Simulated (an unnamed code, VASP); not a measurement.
**Cross-check of TaC between VASP and the unnamed code**

One calculation is typed for both programs; each brings its own data sets. How far apart do they land? The cell is taken from a series of runs on this material, whose earlier steps may have relaxed, scaled, displaced or heated it; both programs get it as it stands.

Method: plane waves, with VASP 6.6.1 beside it; PBEsol, in the unnamed code.

## 1. Set-up

Symmetry: I4/mmm, No. 139, tetragonal system. The conventional cell has a = 3.136 Å, b = 3.136 Å, c = 4.484 Å, α = 90.00°, β = 90.00°, γ = 90.00°. Nearest to C lie 6 Ta at 2.22 to 2.24 Å. Nearest to Ta lie 6 C at 2.22 to 2.24 Å. Farther neighbours are not listed.

Coordinates:

```cif
data_structure
_symmetry_space_group_name_H-M 'I4/mmm'
_symmetry_Int_Tables_number 139
_cell_length_a 3.1358
_cell_length_b 3.1358
_cell_length_c 4.4839
_cell_angle_alpha 90.000
_cell_angle_beta 90.000
_cell_angle_gamma 90.000
_cell_volume 44.09
loop_
_atom_site_label
_atom_site_type_symbol
_atom_site_symmetry_multiplicity
_atom_site_Wyckoff_symbol
_atom_site_fract_x
_atom_site_fract_y
_atom_site_fract_z
_atom_site_occupancy
C1 C 2 b 0.50000 0.50000 0.00000 1
Ta1 Ta 2 a 0.00000 0.00000 0.00000 1
```

## 2. VASP: zone-centre phonons, PBEsol

Second derivatives magnify differences that forces hide, and they need a tight electronic threshold.

Lines of VASP's logs that name or quote its potential files are left out.

The input, INCAR:

```
SYSTEM = TaC
PREC = Accurate
ENCUT = 600
EDIFF = 1E-08
NELM = 120
ISMEAR = 1
SIGMA = 0.2
LREAL = .FALSE.
ALGO = Normal
GGA = PS
NBANDS = 13
LASPH = .TRUE.
LORBIT = 11
LWAVE = .FALSE.
LCHARG = .FALSE.
ISIF = 2
IBRION = 8
GGA_COMPAT = .FALSE.
KPAR = 2
```

The input, POSCAR:

```
TaC
1.0
    0.0000000000      2.2173661565      2.2419590284
    2.2173661565      0.0000000000      2.2419590284
    2.2173661565      2.2173661565      0.0000000000
C Ta
1 1
Direct
    0.5000000000      0.5000000000      0.5000000000
    0.0000000000      0.0000000000      0.0000000000
```

The input, KPOINTS:

```
Automatic mesh
0
Gamma
16 16 16
0 0 0
```

Potentials, in the order of the species: C and Ta_pv (PBE family, release 64).

On the command line:

```bash
> mpirun -np 2 vasp_std
```

Numbers of over 12 decimals in the logs are rounded to 6 here.

Output:

```text
[banner, memory and clock lines left out]
running    2 mpi-ranks, on    1 nodes
 distrk:  each k-point on    1 cores,    2 groups
 distr:  one band on    1 cores,    1 groups

 POSCAR found type information on POSCAR C Ta
 POSCAR found :  2 types and       2 ions
|                                                                             |
|               ----> ADVICE to this user running VASP <----                  |
|                                                                             |
|     You enforced a specific xc type in the INCAR file but a different       |
|     [... a line on the potential file left out ...]
|     I HOPE YOU KNOW WHAT YOU ARE DOING!                                     |
|                                                                             |

 LDA part: xc-table for (Slater+PW92), standard interpolation
 POSCAR, INCAR and KPOINTS ok, starting setup
 FFT: planning ... GRIDC
 FFT: planning ... GRID_SOFT
 FFT: planning ... GRID
 WAVECAR not read
 entering main loop
       N       E                     dE             d eps       ncg     rms          rms(c)
DAV:   1     0.878452388883E+02    0.87845E+02   -0.86854E+03  9074   0.126E+03
DAV:   2    -0.236934899519E+02   -0.11154E+03   -0.10648E+03 10972   0.319E+02
DAV:   3    -0.267494207759E+02   -0.30559E+01   -0.30216E+01 11022   0.471E+01
DAV:   4    -0.267731790953E+02   -0.23758E-01   -0.23723E-01 10142   0.436E+00
DAV:   5    -0.267733330476E+02   -0.15395E-03   -0.15394E-03 11009   0.328E-01    0.249E+01
DAV:   6    -0.235977155938E+02    0.31756E+01   -0.83866E+00 10558   0.260E+01    0.934E+00
DAV:   7    -0.235565881758E+02    0.41127E-01   -0.40673E-01 10519   0.497E+00    0.599E+00
DAV:   8    -0.235277227273E+02    0.28865E-01   -0.10953E-01 10794   0.248E+00    0.109E+00
DAV:   9    -0.235224927099E+02    0.52300E-02   -0.14744E-02 10619   0.769E-01    0.123E-01
DAV:  10    -0.235224487387E+02    0.43971E-04   -0.78278E-04 11268   0.338E-01    0.418E-02
DAV:  11    -0.235224089042E+02    0.39834E-04   -0.73008E-05 10812   0.846E-02    0.927E-03
DAV:  12    -0.235224088881E+02    0.16072E-07   -0.94687E-06 10814   0.266E-02    0.372E-03
DAV:  13    -0.235224084505E+02    0.43763E-06   -0.29064E-07 11106   0.490E-03    0.322E-03
DAV:  14    -0.235224084356E+02    0.14839E-07   -0.82075E-08 10704   0.223E-03    0.266E-04
DAV:  15    -0.235224084396E+02   -0.39718E-08   -0.20274E-09  4892   0.412E-04
   1 F= -.23522408E+02 E0= -.23523307E+02  d E =0.269491E-02
 Linear response reoptimize wavefunctions to high precision
DAV:   1    -0.235224084411E+02   -0.14591E-08   -0.32364E-10  5877   0.162E-04
DAV:   2    -0.235224084411E+02    0.72760E-11   -0.34797E-11  4607   0.527E-05
 Linear response DOF=           4
 Linear response progress:
  Degree of freedom:   1/  4
       N       E                     dE             d eps       ncg     rms          rms(c)
RMM:   1    -0.124158562542E+00   -0.12416E+00    0.32613E-02 35565   0.214E+00
RMM:   2    -0.119740722729E+00    0.44178E-02   -0.34293E-03 27836   0.404E-01    0.149E-01
RMM:   3    -0.120072847322E+00   -0.33212E-03   -0.82577E-04 24604   0.180E-01    0.703E-02
RMM:   4    -0.120926547602E+00   -0.85370E-03   -0.43556E-04 26130   0.125E-01    0.171E-02
RMM:   5    -0.120963412415E+00   -0.36865E-04   -0.18071E-05 28756   0.330E-02    0.320E-03
RMM:   6    -0.120973450862E+00   -0.10038E-04   -0.13841E-06 28642   0.766E-03    0.126E-03
RMM:   7    -0.120965075831E+00    0.83750E-05   -0.17558E-07 29271   0.243E-03    0.223E-04
RMM:   8    -0.120967357857E+00   -0.22820E-05   -0.40126E-08 29888   0.784E-04    0.121E-04
RMM:   9    -0.120966076751E+00    0.12811E-05   -0.16848E-09 29149   0.302E-04    0.145E-05
RMM:  10    -0.120966060719E+00    0.16031E-07   -0.17527E-08 33042   0.915E-05    0.837E-06
RMM:  11    -0.120966127558E+00   -0.66838E-07   -0.41780E-09 31087   0.279E-05    0.175E-06
RMM:  12    -0.120966143468E+00   -0.15911E-07   -0.12616E-10 30343   0.977E-06    0.839E-07
RMM:  13    -0.120966143367E+00    0.10117E-09   -0.16962E-09 20625   0.320E-06    0.513E-07
 first order change of Fermi-energy   0.15777E-03
 force on displaced ion       1 direction 1 : -13.510   0.000   0.000
 Linear response progress:
  Degree of freedom:   2/  4
       N       E                     dE             d eps       ncg     rms          rms(c)
RMM:   1    -0.122908165133E+00   -0.12291E+00    0.37130E-02 19901   0.209E+00
RMM:   2    -0.119089935651E+00    0.38182E-02   -0.32854E-03 15633   0.393E-01    0.145E-01
RMM:   3    -0.119422273988E+00   -0.33234E-03   -0.78765E-04 13728   0.175E-01    0.687E-02
RMM:   4    -0.120259644390E+00   -0.83737E-03   -0.42094E-04 14476   0.123E-01    0.166E-02
RMM:   5    -0.120289357783E+00   -0.29713E-04   -0.16729E-05 16122   0.316E-02    0.305E-03
RMM:   6    -0.120296219273E+00   -0.68615E-05   -0.12359E-06 15972   0.724E-03    0.115E-03
RMM:   7    -0.120288470767E+00    0.77485E-05   -0.14358E-07 16479   0.223E-03    0.211E-04
RMM:   8    -0.120290439227E+00   -0.19685E-05   -0.23678E-08 16615   0.693E-04    0.109E-04
RMM:   9    -0.120289331232E+00    0.11080E-05   -0.19205E-08 16275   0.270E-04    0.159E-05
RMM:  10    -0.120289249363E+00    0.81868E-07    0.14973E-08 18354   0.816E-05    0.825E-06
RMM:  11    -0.120289313039E+00   -0.63675E-07   -0.44909E-09 16973   0.254E-05    0.162E-06
RMM:  12    -0.120289331010E+00   -0.17971E-07    0.40117E-10 16715   0.881E-06    0.948E-07
RMM:  13    -0.120289329423E+00    0.15865E-08   -0.11763E-09 11298   0.297E-06    0.448E-07
 first order change of Fermi-energy  -0.43996E-04
 force on displaced ion       1 direction 3 :   0.000   0.000 -11.557
 Linear response progress:
  Degree of freedom:   3/  4
       N       E                     dE             d eps       ncg     rms          rms(c)
RMM:   1    -0.141308601246E+00   -0.14131E+00    0.10961E+01 16654   0.267E+01
RMM:   2    -0.170444041718E+00   -0.29135E-01   -0.27909E-02 24946   0.161E+00    0.122E-01
RMM:   3    -0.169431326608E+00    0.10127E-02   -0.19036E-03 29716   0.332E-01    0.600E-02
RMM:   4    -0.168636625307E+00    0.79470E-03   -0.26826E-04 31623   0.128E-01    0.206E-02
RMM:   5    -0.168389603843E+00    0.24702E-03   -0.23633E-05 32308   0.292E-02    0.478E-03
RMM:   6    -0.168373100770E+00    0.16503E-04   -0.46248E-06 30916   0.996E-03    0.100E-03
RMM:   7    -0.168368883394E+00    0.42174E-05   -0.21978E-06 32984   0.334E-03    0.363E-04
RMM:   8    -0.168369921197E+00   -0.10378E-05   -0.14750E-06 32318   0.142E-03    0.106E-04
RMM:   9    -0.168371085712E+00   -0.11645E-05   -0.77206E-07 31111   0.677E-04    0.397E-05
RMM:  10    -0.168371512762E+00   -0.42705E-06   -0.35493E-07 32168   0.359E-04    0.150E-05
RMM:  11    -0.168371674176E+00   -0.16141E-06   -0.21299E-07 34636   0.188E-04    0.164E-06
RMM:  12    -0.168371697041E+00   -0.22865E-07   -0.13545E-07 34486   0.103E-04    0.216E-06
RMM:  13    -0.168371641989E+00    0.55051E-07   -0.73927E-08 30049   0.654E-05    0.698E-06
RMM:  14    -0.168371688686E+00   -0.46697E-07   -0.47003E-08 28556   0.415E-05    0.462E-06
RMM:  15    -0.168371730764E+00   -0.42078E-07   -0.26851E-08 30228   0.276E-05    0.251E-06
RMM:  16    -0.168371743590E+00   -0.12826E-07   -0.15973E-08 28229   0.155E-05    0.208E-06
RMM:  17    -0.168371769538E+00   -0.25947E-07   -0.98056E-09 27776   0.116E-05    0.822E-07
RMM:  18    -0.168371783714E+00   -0.14177E-07   -0.58854E-09 26334   0.730E-06    0.102E-07
RMM:  19    -0.168371784561E+00   -0.84690E-09   -0.34801E-09 10987   0.410E-06    0.123E-07
 first order change of Fermi-energy  -0.21728E-04
 force on displaced ion       2 direction 1 : -13.507   0.000   0.000
 Linear response progress:
  Degree of freedom:   4/  4
       N       E                     dE             d eps       ncg     rms          rms(c)
RMM:   1    -0.143051884232E+00   -0.14305E+00    0.10811E+01  9450   0.265E+01
RMM:   2    -0.171776383200E+00   -0.28724E-01   -0.27932E-02 13962   0.161E+00    0.115E-01
RMM:   3    -0.170824346859E+00    0.95204E-03   -0.18640E-03 16633   0.327E-01    0.565E-02
RMM:   4    -0.170062508246E+00    0.76184E-03   -0.24660E-04 17636   0.122E-01    0.201E-02
RMM:   5    -0.169805202060E+00    0.25731E-03   -0.22710E-05 17962   0.280E-02    0.445E-03
RMM:   6    -0.169794915828E+00    0.10286E-04   -0.35982E-06 17145   0.982E-03    0.948E-04
RMM:   7    -0.169792024635E+00    0.28912E-05   -0.39548E-06 18417   0.326E-03    0.357E-04
RMM:   8    -0.169792768879E+00   -0.74424E-06   -0.16251E-06 17898   0.137E-03    0.100E-04
RMM:   9    -0.169793856083E+00   -0.10872E-05   -0.43429E-07 17454   0.648E-04    0.393E-05
RMM:  10    -0.169794233341E+00   -0.37726E-06   -0.36060E-07 17895   0.341E-04    0.167E-05
RMM:  11    -0.169794434674E+00   -0.20133E-06   -0.13624E-07 18807   0.187E-04    0.220E-06
RMM:  12    -0.169794449338E+00   -0.14664E-07   -0.99671E-08 19258   0.103E-04    0.198E-06
RMM:  13    -0.169794446233E+00    0.31053E-08   -0.45866E-08 15662   0.603E-05    0.318E-06
 first order change of Fermi-energy   0.22707E-03
 force on displaced ion       2 direction 3 :   0.000   0.000 -11.554
 Linear response finished
```

OUTCAR, selected parts (step 2):

```text
ion  position               nearest neighbor table
   1  0.500  0.500  0.500-   2 2.22   2 2.22   2 2.22   2 2.22   2 2.24   2 2.24
   2  0.000  0.000  0.000-   1 2.22   1 2.22   1 2.22   1 2.22   1 2.24   1 2.24

  LATTYP: Found a body centered tetragonal cell.
 ALAT       =     3.1358292913
 C/A-ratio  =     1.4298986457

 Subroutine GETGRP returns: Found 16 space group operations
 (whereof 16 operations were pure point group operations)

The static configuration has the point symmetry D_4h.

 Found    349 irreducible k-points:

   k-points           NKPTS =    349   k-points in BZ     NKDIM =    349   number of bands    NBANDS=     13

   dimension x,y,z NGX =    28 NGY =   28 NGZ =   28
   dimension x,y,z NGXF=    56 NGYF=   56 NGZF=   56

   ENCUT  =  600.0 eV  44.10 Ry    6.64 a.u.   6.30  6.30  6.26*2*pi/ulx,y,z

   NELECT =      15.0000    total number of electrons

 k-points in reciprocal lattice and weights: Automatic mesh
   0.00000000  0.00000000  0.00000000       0.000
   0.06250000  0.00000000  0.00000000       0.002
   0.12500000  0.00000000  0.00000000       0.002
   0.18750000  0.00000000  0.00000000       0.002
   0.25000000  0.00000000  0.00000000       0.002
   0.31250000  0.00000000  0.00000000       0.002
   0.37500000  0.00000000  0.00000000       0.002
   0.43750000  0.00000000  0.00000000       0.002
   0.50000000  0.00000000  0.00000000       0.001
[...]
-0.31250000  0.18750000  0.50000000       0.001
  -0.25000000  0.25000000  0.50000000       0.000

 average (electrostatic) potential at core
       1 -46.8922       2 -34.9800

  Total        0.1044968      0.1044968     -0.9543486      0.0000000      0.0000000      0.0000000
  in kB        7.5941845      7.5941845    -69.3561722      0.0000000      0.0000000      0.0000000
  external PRESSURE =     -18.0559344 kB  Pullay stress =       0.0000000 kB

  energy-cutoff  :      600.00
  volume of cell :       22.05
      direct lattice vectors                 reciprocal lattice vectors
     0.000000000  2.217366156  2.241959028    -0.225492753  0.225492753  0.223019241
     2.217366156  0.000000000  2.241959028     0.225492753 -0.225492753  0.223019241
     2.217366156  2.217366156  0.000000000     0.225492753  0.225492753 -0.223019241

 POSITION                                       TOTAL-FORCE (eV/Angst)
 -----------------------------------------------------------------------------------
      2.21737      2.21737      2.24196         0.000000      0.000000      0.000000
      0.00000      0.00000      0.00000        -0.000000     -0.000000     -0.000000
 -----------------------------------------------------------------------------------
    total drift:                                0.000000      0.000000      0.000000

 Eigenvectors and eigenvalues of the dynamical matrix
 ----------------------------------------------------

   1 f  =   17.121367 THz   107.576722 2PiTHz  571.107331 cm-1    70.808253 meV
             X         Y         Z           dx          dy          dz
      2.217366  2.217366  2.241959    -0.950701   -0.184209   -0.000000
      0.000000  0.000000  0.000000     0.244915    0.047455    0.000000

   2 f  =   17.121367 THz   107.576722 2PiTHz  571.107331 cm-1    70.808253 meV
             X         Y         Z           dx          dy          dz
      2.217366  2.217366  2.241959    -0.184209    0.950701    0.000000
      0.000000  0.000000  0.000000     0.047455   -0.244915    0.000000

   3 f  =   15.835392 THz    99.496701 2PiTHz  528.211812 cm-1    65.489889 meV
             X         Y         Z           dx          dy          dz
      2.217366  2.217366  2.241959     0.000000   -0.000000    0.968383
      0.000000  0.000000  0.000000     0.000000   -0.000000   -0.249468

   4 f/i=    0.000383 THz     0.002408 2PiTHz    0.012786 cm-1     0.001585 meV
             X         Y         Z           dx          dy          dz
      2.217366  2.217366  2.241959    -0.156272    0.194460   -0.000000
      0.000000  0.000000  0.000000    -0.606607    0.754846   -0.000000

   5 f/i=    0.000383 THz     0.002408 2PiTHz    0.012786 cm-1     0.001585 meV
             X         Y         Z           dx          dy          dz
      2.217366  2.217366  2.241959     0.194460    0.156272   -0.000000
      0.000000  0.000000  0.000000     0.754846    0.606607   -0.000000

   6 f/i=    0.000400 THz     0.002512 2PiTHz    0.013338 cm-1     0.001654 meV
             X         Y         Z           dx          dy          dz
      2.217366  2.217366  2.241959     0.000000    0.000000    0.249468
      0.000000  0.000000  0.000000     0.000000    0.000000    0.968383

 ELASTIC MODULI CONTR FROM IONIC RELAXATION (kBar)
 Direction    XX          YY          ZZ          XY          YZ          ZX
 --------------------------------------------------------------------------------
 XX           0.0000      0.0000      0.0000      0.0000      0.0000      0.0000
 YY           0.0000      0.0000      0.0000      0.0000      0.0000      0.0000
 ZZ           0.0000      0.0000      0.0000      0.0000      0.0000      0.0000
 XY           0.0000      0.0000      0.0000      0.0000      0.0000      0.0000
 YZ           0.0000      0.0000      0.0000      0.0000      0.0000      0.0000
 ZX           0.0000      0.0000      0.0000      0.0000      0.0000      0.0000
 --------------------------------------------------------------------------------
```

(Continued in part 2 of 2.)

[Lines on the potential files, build, host, timing and source positions are cut from VASP's logs without a mark.]

[Logs are printed without paths, hosts, clocks, repeated set-up lines and the standing remarks that a program may print on its own settings, such as how far it seeks lower states.]

[Hosts, paths, dates, database ids (printed as entryN), source tags and the programs' standing remarks are cut or masked in the printed files.]

[VASP runs that did not converge can be left out without a line of their own.]
